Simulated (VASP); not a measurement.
# NaWO3 (Pm-3m) in VASP: notebook

The runs below take NaWO3 through single point, with r2SCAN.

Everything below comes from runs of VASP 6.6.1. Logs are shortened: lines on timing, memory, paths and dates and some standing lists are left out, and cuts for length are marked.

### 1 The cell of the first run

It takes space group Pm-3m (No. 221, cubic). Conventional cell: a = 3.797 Å, b = 3.797 Å, c = 3.797 Å, α = 90.00°, β = 90.00°, γ = 90.00°. Within 3.5 Å of Na (site symmetry m-3m) lie 12 O at 2.69 Å and 8 W at 3.29 Å. W (site symmetry m-3m) has 6 O at 1.90 Å within 2.5 Å. Within 2.5 Å of O (site symmetry 4/mmm) lie 2 W at 1.90 Å.

### 2 Single point, r2SCAN (10.95 Å³/atom)

Input file POSCAR:

```
NaWO3
1.0
    3.7973672735      0.0000000000      0.0000000000
    0.0000000000      3.7973672735      0.0000000000
    0.0000000000      0.0000000000      3.7973672735
Na W O
1 1 3
Direct
    0.0000000000      0.0000000000      0.0000000000
    0.5000000000      0.5000000000      0.5000000000
    0.5000000000      0.5000000000      0.0000000000
    0.0000000000      0.5000000000      0.5000000000
    0.5000000000      0.0000000000      0.5000000000
```

Input file INCAR.step1:

```
ALGO     = Normal         # electronic algorithm
EDIFF    = 1E-4           # SCF threshold, eV
ENCUT    = 520            # plane-wave cutoff, eV
GGA      = PE             # functional
ISMEAR   = 0              # smearing method
LASPH    = T              # aspherical terms in the spheres
LCHARG   = F              # write CHGCAR
LREAL    = F              # projectors in reciprocal space
LWAVE    = T              # write WAVECAR
NBANDS   = 28             # bands
NELM     = 80             # most SCF steps
PREC     = Accurate       # precision mode
SIGMA    = 0.1            # smearing width, eV
```

Input file INCAR.step2:

```
ALGO     = Normal         # electronic algorithm
EDIFF    = 1E-6           # SCF threshold, eV
ENCUT    = 520            # plane-wave cutoff, eV
ISIF     = 2              # what is computed and relaxed
ISMEAR   = 0              # smearing method
ISTART   = 1            
LASPH    = T              # aspherical terms in the spheres
LCHARG   = F              # write CHGCAR
LMIXTAU  = T            
LREAL    = F              # projectors in reciprocal space
LWAVE    = F              # write WAVECAR
METAGGA  = R2SCAN         # meta-GGA
NBANDS   = 28             # bands
NELM     = 80             # most SCF steps
PREC     = Accurate       # precision mode
SIGMA    = 0.1            # smearing width, eV
```

Input file KPOINTS:

```
k-points
0
Gamma
  10 10 10
```

Potentials or basis: VASP PAW PBE potentials, release 64 (Na_pv, W_sv, O).

Started as:

```
$ cat potpaw_PBE.64/Na_pv/POTCAR potpaw_PBE.64/W_sv/POTCAR potpaw_PBE.64/O/POTCAR > POTCAR
$ cp INCAR.step1 INCAR
$ mpirun -np 1 vasp_std > vasp.out
$ cp INCAR.step2 INCAR
$ mpirun -np 1 vasp_std > vasp.out
```

OUTCAR:

```text
EDIFF = 1E-6
   ENCUT = 520
   ISIF = 2
   ISMEAR = 0
   ISTART = 1
   LASPH = T
   LREAL = F
   METAGGA = R2SCAN
   NELM = 80
   PREC = Accurate

 ion  position               nearest neighbor table
   1  0.000  0.000  0.000-
   2  0.500  0.500  0.500-   3 1.90   4 1.90   5 1.90   3 1.90   5 1.90   4 1.90
   3  0.500  0.500  0.000-   2 1.90   2 1.90
   4  0.000  0.500  0.500-   2 1.90   2 1.90
   5  0.500  0.000  0.500-   2 1.90   2 1.90

  LATTYP: Found a simple cubic cell.
 ALAT       =     3.7973672735

  Lattice vectors:

 A1 = (   3.7973672735,   0.0000000000,   0.0000000000)
 A2 = (   0.0000000000,   3.7973672735,   0.0000000000)
 A3 = (   0.0000000000,   0.0000000000,   3.7973672735)

Analysis of symmetry for initial positions (statically):
=====================================================================
 Subroutine PRICEL returns:
 Original cell was already a primitive cell.

 Routine SETGRP: Setting up the symmetry group for a
 simple cubic supercell.

 Subroutine GETGRP returns: Found 48 space group operations
 (whereof 48 operations were pure point group operations)
 out of a pool of 48 trial point group operations.

The static configuration has the point symmetry O_h .

Analysis of symmetry for dynamics (positions and initial velocities):
=====================================================================
 Subroutine PRICEL returns:
 Original cell was already a primitive cell.

 Routine SETGRP: Setting up the symmetry group for a
 simple cubic supercell.

 Subroutine GETGRP returns: Found 48 space group operations
 (whereof 48 operations were pure point group operations)
 out of a pool of 48 trial point group operations.

The dynamic configuration has the point symmetry O_h .

 Subroutine INISYM returns: Found 48 space group operations
 (whereof 48 operations are pure point group operations),
 and found     1 'primitive' translations

----------------------------------------------------------------------------------------

                                     Primitive cell

  volume of cell :      54.7580

  direct lattice vectors                    reciprocal lattice vectors
     3.797367273  0.000000000  0.000000000     0.263340343  0.000000000  0.000000000
     0.000000000  3.797367273  0.000000000     0.000000000  0.263340343  0.000000000
     0.000000000  0.000000000  3.797367273     0.000000000  0.000000000  0.263340343

  length of vectors
     3.797367273  3.797367273  3.797367273     0.263340343  0.263340343  0.263340343

  position of ions in fractional coordinates (direct lattice)
     0.000000000  0.000000000  0.000000000
     0.500000000  0.500000000  0.500000000
     0.500000000  0.500000000  0.000000000
     0.000000000  0.500000000  0.500000000
     0.500000000  0.000000000  0.500000000

  ion indices of the primitive-cell ions
   primitive index   ion index
                 1           1
                 2           2
                 3           3
                 4           4
                 5           5

----------------------------------------------------------------------------------------

 KPOINTS: k-points

Automatic generation of k-mesh.
 Grid dimensions read from file:
 generate k-points for:   10   10   10

 Generating k-lattice:

  Cartesian coordinates                     Fractional coordinates (reciprocal lattice)
     0.026334034  0.000000000  0.000000000     0.100000000  0.000000000  0.000000000
     0.000000000  0.026334034  0.000000000     0.000000000  0.100000000  0.000000000
     0.000000000  0.000000000  0.026334034     0.000000000  0.000000000  0.100000000

  Length of vectors
     0.026334034  0.026334034  0.026334034

  Shift w.r.t. Gamma in fractional coordinates (k-lattice)
     0.000000000  0.000000000  0.000000000

 Subroutine IBZKPT returns following result:
 ===========================================

 Found     56 irreducible k-points:

 Following reciprocal coordinates:
            Coordinates               Weight
  0.000000  0.000000  0.000000      1.000000
  0.100000  0.000000  0.000000      6.000000
  0.200000  0.000000  0.000000      6.000000
  0.300000  0.000000  0.000000      6.000000
  0.400000  0.000000  0.000000      6.000000
  0.500000  0.000000  0.000000      3.000000
[... 16 lines left out ...]
  0.200000  0.100000  0.100000     24.000000
  0.300000  0.100000  0.100000     24.000000
 [... further k-points ...]
   k-points           NKPTS =     56   k-points in BZ     NKDIM =     56   number of bands    NBANDS=     28
   number of dos      NEDOS =    301   number of ions     NIONS =      5
   total plane-waves  NPLWV =  21952
   dimension x,y,z NGX =    28 NGY =   28 NGZ =   28
   dimension x,y,z NGXF=    56 NGYF=   56 NGZF=   56
   ions per type =               1   1   3
   NGX,Y,Z   is equivalent  to a cutoff of  12.26, 12.26, 12.26 a.u.
   NGXF,Y,Z  is equivalent  to a cutoff of  24.52, 24.52, 24.52 a.u.
 SYSTEM =  unknown system
   PREC   = accura    normal or accurate (medium, high low for compatibility)
   ISTART =      1    job   : 0-new  1-cont  2-samecut
   ICHARG =      0    charge: 1-file 2-atom 10-const
   ISPIN  =      1    spin polarized calculation?
   LNONCOLLINEAR =      F non collinear calculations
   LSORBIT =      F    spin-orbit coupling
   LASPH  =      T    aspherical Exc in radial PAW
   ENCUT  =  520.0 eV  38.22 Ry    6.18 a.u.   7.06  7.06  7.06*2*pi/ulx,y,z
   NELM   =     80;   NELMIN=  2; NELMDL=  0     # of ELM steps
   EDIFF  = 0.1E-05   stopping-criterion for ELM
   LREAL  =      F    real-space projection
   EDIFFG = 0.1E-04   stopping-criterion for IOM
   NSW    =      0    number of steps for IOM
   IBRION =     -1    ionic relax: 0-MD 1-quasi-New 2-CG
   NFREE  =      0    steps in history (QN), initial steepest desc. (CG)
   ISIF   =      2    stress and relaxation
   ISYM   =      2    0-nonsym 1-usesym 2-fastsym
   POTIM  = 0.5000    time-step for ionic-motion
   TEBEG  =    0.0;   TEEND  =   0.0 temperature during run
   PSTRESS=    0.0 pullay stress
   NELECT =      39.0000    total number of electrons
   NUPDOWN=      -1.0000    fix difference up-down
   EMIN   =  10.00;   EMAX   =-10.00  energy-range for DOS
   EFERMI =   0.00;   METHOD = LEGACY
   ISMEAR =     0;   SIGMA  =   0.10  broadening in eV -4-tet -1-fermi 0-gaus
   EFERMI_NEDOS =   21; number of points for ismear=-14 and -15
   IALGO  =     38    algorithm
   IMIX   =      4    mixing-type and parameters
     AMIX     =   0.40;   BMIX     =  1.00
     AMIX_MAG =   1.60;   BMIX_MAG =  1.00
  volume/ion in A,a.u.               =      10.95        73.91
  Fermi-wavevector in a.u.,A,eV,Ry     =   1.461999  2.762778 29.081654  2.137441
  Thomas-Fermi vector in A             =   2.578264
   LORBIT       =      0    0 simple, 1 ext, 2 COOP (PROOUT), +10 PAW based schemes
   METAGGA = R2SCAN    functional components
   LHFCALC =     F    Hartree Fock is set to
   AEXX    =    0.0000 exact exchange contribution
   IVDW    =     0    specifies the selected vdW correction
   LEPSILON=     F    determine dielectric tensor
   LRPA    =     F    only Hartree local field effects (RPA)
 non-spin polarized calculation
 Gauss-broadening in eV      SIGMA  =   0.10
  energy-cutoff  :      520.00
  volume of cell :       54.76
 maximum number of plane-waves:      1492
   NGX = 15   NGY = 15   NGZ = 15

 number of electron      38.9999968 magnetization

 Free energy of the ion-electron system (eV)
  ---------------------------------------------------
  ext. energy  EPLUGINS =         0.00000000
  ---------------------------------------------------
  free energy    TOTEN  =       -84.00146023 eV

  energy without entropy =      -83.98999012  energy(sigma->0) =      -83.99572517

 E-fermi :   6.7852     XC(G=0): -11.9046

 val. band max:        6.7605573554   @ k =   0.2000   0.1000   0.0000
 cond. band min:       6.7908098527   @ k =   0.3000   0.2000   0.1000
 fundamental gap:      0.0302524973
 Fermi energy:         6.7851721952

 k-point     1 :       0.0000    0.0000    0.0000
  band No.  band energies     occupation
      1     -71.4893      2.00000
      2     -35.1573      2.00000
      3     -35.1573      2.00000
      4     -35.1573      2.00000
      5     -19.1431      2.00000
      6     -19.1431      2.00000
[... 20 lines left out ...]
     27      15.5846      0.00000
     28      19.5577      0.00000

 k-point     2 :       0.1000    0.0000    0.0000
  band No.  band energies     occupation
      1     -71.4892      2.00000
      2     -35.1680      2.00000
      3     -35.1569      2.00000
      4     -35.1569      2.00000
      5     -19.1483      2.00000
      6     -19.1429      2.00000
[... 20 lines left out ...]
     27      15.7662      0.00000
     28      19.3382      0.00000

 k-point     3 :       0.2000    0.0000    0.0000
  band No.  band energies     occupation
      1     -71.4890      2.00000
      2     -35.1958      2.00000
      3     -35.1558      2.00000
      4     -35.1558      2.00000
      5     -19.1616      2.00000
      6     -19.1424      2.00000
[... 20 lines left out ...]
     27      16.2651      0.00000
     28      19.3810      0.00000

 k-point     4 :       0.3000    0.0000    0.0000
  band No.  band energies     occupation
      1     -71.4887      2.00000
      2     -35.2298      2.00000
      3     -35.1543      2.00000
      4     -35.1543      2.00000
      5     -19.1777      2.00000
      6     -19.1419      2.00000
[... 20 lines left out ...]
     27      16.9431      0.00000
     28      19.5699      0.00000

 k-point     5 :       0.4000    0.0000    0.0000
  band No.  band energies     occupation
      1     -71.4885      2.00000
      2     -35.2570      2.00000
      3     -35.1532      2.00000
      4     -35.1532      2.00000
      5     -19.1905      2.00000
      6     -19.1414      2.00000
[... 20 lines left out ...]
     27      17.5637      0.00000
     28      19.5204      0.00000

 k-point     6 :       0.5000    0.0000    0.0000
  band No.  band energies     occupation
      1     -71.4884      2.00000
      2     -35.2673      2.00000
      3     -35.1527      2.00000
      4     -35.1527      2.00000
      5     -19.1954      2.00000
      6     -19.1412      2.00000
[... 463 lines left out ...]
      5     -19.1674      2.00000
      6     -19.1674      2.00000
[... 20 lines left out ...]
     27      16.9888      0.00000
     28      17.7360      0.00000

 k-point    22 :       0.1000    0.1000    0.1000
  band No.  band energies     occupation
      1     -71.4890      2.00000
      2     -35.1673      2.00000
      3     -35.1670      2.00000
      4     -35.1670      2.00000
      5     -19.1511      2.00000
      6     -19.1455      2.00000
[... 20 lines left out ...]
     27      15.7540      0.00000
     28      18.8063      0.00000

 k-point    23 :       0.2000    0.1000    0.1000
  band No.  band energies     occupation
      1     -71.4888      2.00000
      2     -35.1949      2.00000
      3     -35.1660      2.00000
      4     -35.1659      2.00000
      5     -19.1607      2.00000
      6     -19.1463      2.00000
[... 20 lines left out ...]
     27      16.2195      0.00000
     28      18.4900      0.00000

 k-point    24 :       0.3000    0.1000    0.1000
  band No.  band energies     occupation
      1     -71.4885      2.00000
      2     -35.2288      2.00000
      3     -35.1646      2.00000
      4     -35.1644      2.00000
      5     -19.1745      2.00000
      6     -19.1453      2.00000
[... 20 lines left out ...]
     27      16.8512      0.00000
     28      18.3168      0.00000

 [... further k-points ...]
[... 5 lines left out ...]
  --------------------------------------------------------------------------------------
  -------------------------------------------------------------------------------------
  Total        6.3154485      6.3154485      6.3154485      0.0000000      0.0000000      0.0000000
  in kB      184.7851079    184.7851079    184.7851079      0.0000000      0.0000000      0.0000000
  external PRESSURE =     184.7851079 kB  Pullay stress =       0.0000000 kB

 VOLUME and BASIS-vectors are now :
 -----------------------------------------------------------------------------
  energy-cutoff  :      520.00
  volume of cell :       54.76
      direct lattice vectors                 reciprocal lattice vectors
     3.797367273  0.000000000  0.000000000     0.263340343  0.000000000  0.000000000
     0.000000000  3.797367273  0.000000000     0.000000000  0.263340343  0.000000000
     0.000000000  0.000000000  3.797367273     0.000000000  0.000000000  0.263340343

 POSITION                                       TOTAL-FORCE (eV/Angst)
 -----------------------------------------------------------------------------------
      0.00000      0.00000      0.00000         0.000000      0.000000      0.000000
      1.89868      1.89868      1.89868         0.000000      0.000000      0.000000
      1.89868      1.89868      0.00000         0.000000      0.000000      0.000000
      0.00000      1.89868      1.89868         0.000000      0.000000      0.000000
      1.89868      0.00000      1.89868         0.000000      0.000000      0.000000
 -----------------------------------------------------------------------------------
    total drift:                                0.000000      0.000000      0.000000

  FREE ENERGIE OF THE ION-ELECTRON SYSTEM (eV)
  ---------------------------------------------------
  free  energy   TOTEN  =       -84.0014602308 eV

  energy  without entropy=      -83.9899901164  energy(sigma->0) =      -83.99572517
```

It took 5.5 min on 1 thread of Oxide Virtual Turin-like, shared host; peak memory 0.18 GiB.

What came out:

| Property | Result |
| --- | --- |
| Free energy | -84.0015 eV |
| Pressure | 18.5 GPa |
| Band gap on the k mesh | zero (an odd number of electrons rules out a gap without spin polarisation) |

Levels at points of the mesh, in eV from the Fermi level:
| k point | band 15 | band 16 | band 17 | band 18 | band 19 | band 20 | band 21 | band 22 | band 23 | band 24 |
| --- | --- | --- | --- | --- | --- | --- | --- | --- | --- | --- |
| (0.00, 0.00, 0.00) | -4.76 | -4.76 | -4.33 | -4.33 | -4.33 | -1.54 | -1.54 | -1.54 | 2.81 | 3.82 |
| (0.50, 0.00, 0.00) | -6.06 | -6.06 | -5.20 | -4.44 | -4.44 | -1.45 | 1.89 | 1.89 | 3.84 | 5.85 |
| (0.50, 0.50, 0.00) | -6.89 | -5.64 | -5.64 | -5.31 | -3.46 | 1.93 | 1.93 | 3.40 | 5.30 | 7.62 |
| (0.50, 0.50, 0.50) | -8.99 | -8.99 | -3.43 | -3.43 | -3.43 | 3.45 | 3.45 | 3.45 | 5.44 | 9.93 |

Caveat: the cell stands under pressure; the PAW data sets were made with another functional, which shifts forces and pressure a little; spin-orbit coupling is left out, which moves the levels of the heavy elements; an odd number of electrons without spin polarisation forces a metal; a magnetic or distorted state may lie lower.

### 3 Single point, r2SCAN (11.30 Å³/atom)

This run uses another cell than the first one, of 11.30 Å³/atom.

Edit POSCAR of step 2 so:

```diff
@@ -2,5 +2,5 @@
 1.0
-    3.7973672735      0.0000000000      0.0000000000
-    0.0000000000      3.7973672735      0.0000000000
-    0.0000000000      0.0000000000      3.7973672735
+    3.8373424983      0.0000000000      0.0000000000
+    0.0000000000      3.8373424983      0.0000000000
+    0.0000000000      0.0000000000      3.8373424983
 Na W O
```

Input file INCAR.step1:

```
SYSTEM = NaWO3
PREC     = Accurate       ! precision mode
ENCUT    = 520            ! plane-wave cutoff, eV
ISMEAR   = 0              ! smearing method
SIGMA    = 0.1            ! smearing width, eV
LREAL    = .FALSE.        ! projectors in reciprocal space
LASPH    = .TRUE.         ! aspherical terms in the spheres
NELM     = 80             ! most SCF steps
NBANDS   = 28             ! bands
GGA      = PE             ! functional
ALGO     = Normal         ! electronic algorithm
EDIFF    = 1E-4           ! SCF threshold, eV
LWAVE    = .TRUE.         ! write WAVECAR
LCHARG   = .FALSE.        ! write CHGCAR
```

Input file INCAR.step2:

```
SYSTEM = NaWO3
PREC     = Accurate       ! precision mode
ENCUT    = 520            ! plane-wave cutoff, eV
EDIFF    = 1E-7           ! SCF threshold, eV
ISMEAR   = 0              ! smearing method
SIGMA    = 0.1            ! smearing width, eV
LREAL    = .FALSE.        ! projectors in reciprocal space
LASPH    = .TRUE.         ! aspherical terms in the spheres
NELM     = 80             ! most SCF steps
ALGO     = Normal         ! electronic algorithm
ISIF     = 2              ! what is computed and relaxed
LWAVE    = .FALSE.        ! write WAVECAR
LCHARG   = .FALSE.        ! write CHGCAR
METAGGA  = R2SCAN         ! meta-GGA
LMIXTAU  = .TRUE.       
NBANDS   = 28             ! bands
ISTART   = 1
```

Input file KPOINTS:

```
regular mesh
0
G
  10 10 10
  0 0 0
```

Potentials or basis: VASP PAW PBE potentials, release 64 (Na_pv, W_sv, O).

Started as:

```
$ cat potpaw_PBE.64/Na_pv/POTCAR potpaw_PBE.64/W_sv/POTCAR potpaw_PBE.64/O/POTCAR > POTCAR
$ cp INCAR.step1 INCAR
$ mpirun -np 1 vasp_std > vasp.out
$ cp INCAR.step2 INCAR
$ mpirun -np 1 vasp_std > vasp.out
```

Wall time 7.7 min (1 thread of Oxide Virtual Turin-like, shared host); peak memory 0.2 GiB.

The run converged. Its results:

```yaml
Free_energy: -84.1544 eV
Pressure: 9.5 GPa
Band_gap_on_the_k_mesh: zero (an odd number of electrons rules out a gap without spin polarisation)
```

Levels at points of the mesh, in eV from the Fermi level:
```tsv
k point	band 16	band 17	band 18	band 19	band 20	band 21	band 22	band 23
(0.00, 0.00, 0.00)	-4.57	-4.21	-4.21	-4.21	-1.48	-1.48	-1.48	2.78
(0.50, 0.00, 0.00)	-5.93	-4.99	-4.31	-4.31	-1.39	1.80	1.80	3.58
(0.50, 0.50, 0.00)	-5.43	-5.43	-5.25	-3.33	1.84	1.84	3.23	4.97
(0.50, 0.50, 0.50)	-8.67	-3.31	-3.31	-3.31	3.27	3.27	3.27	5.48
```

Caveat: the cell stands under pressure; the PAW data sets were made with another functional, which shifts forces and pressure a little; spin-orbit coupling is left out, which moves the levels of the heavy elements; an odd number of electrons without spin polarisation forces a metal; a magnetic or distorted state may lie lower.

(Part 1 of 2 ends here.)

The gap in the log of VASP goes by the Fermi energy; the results here count the filled bands.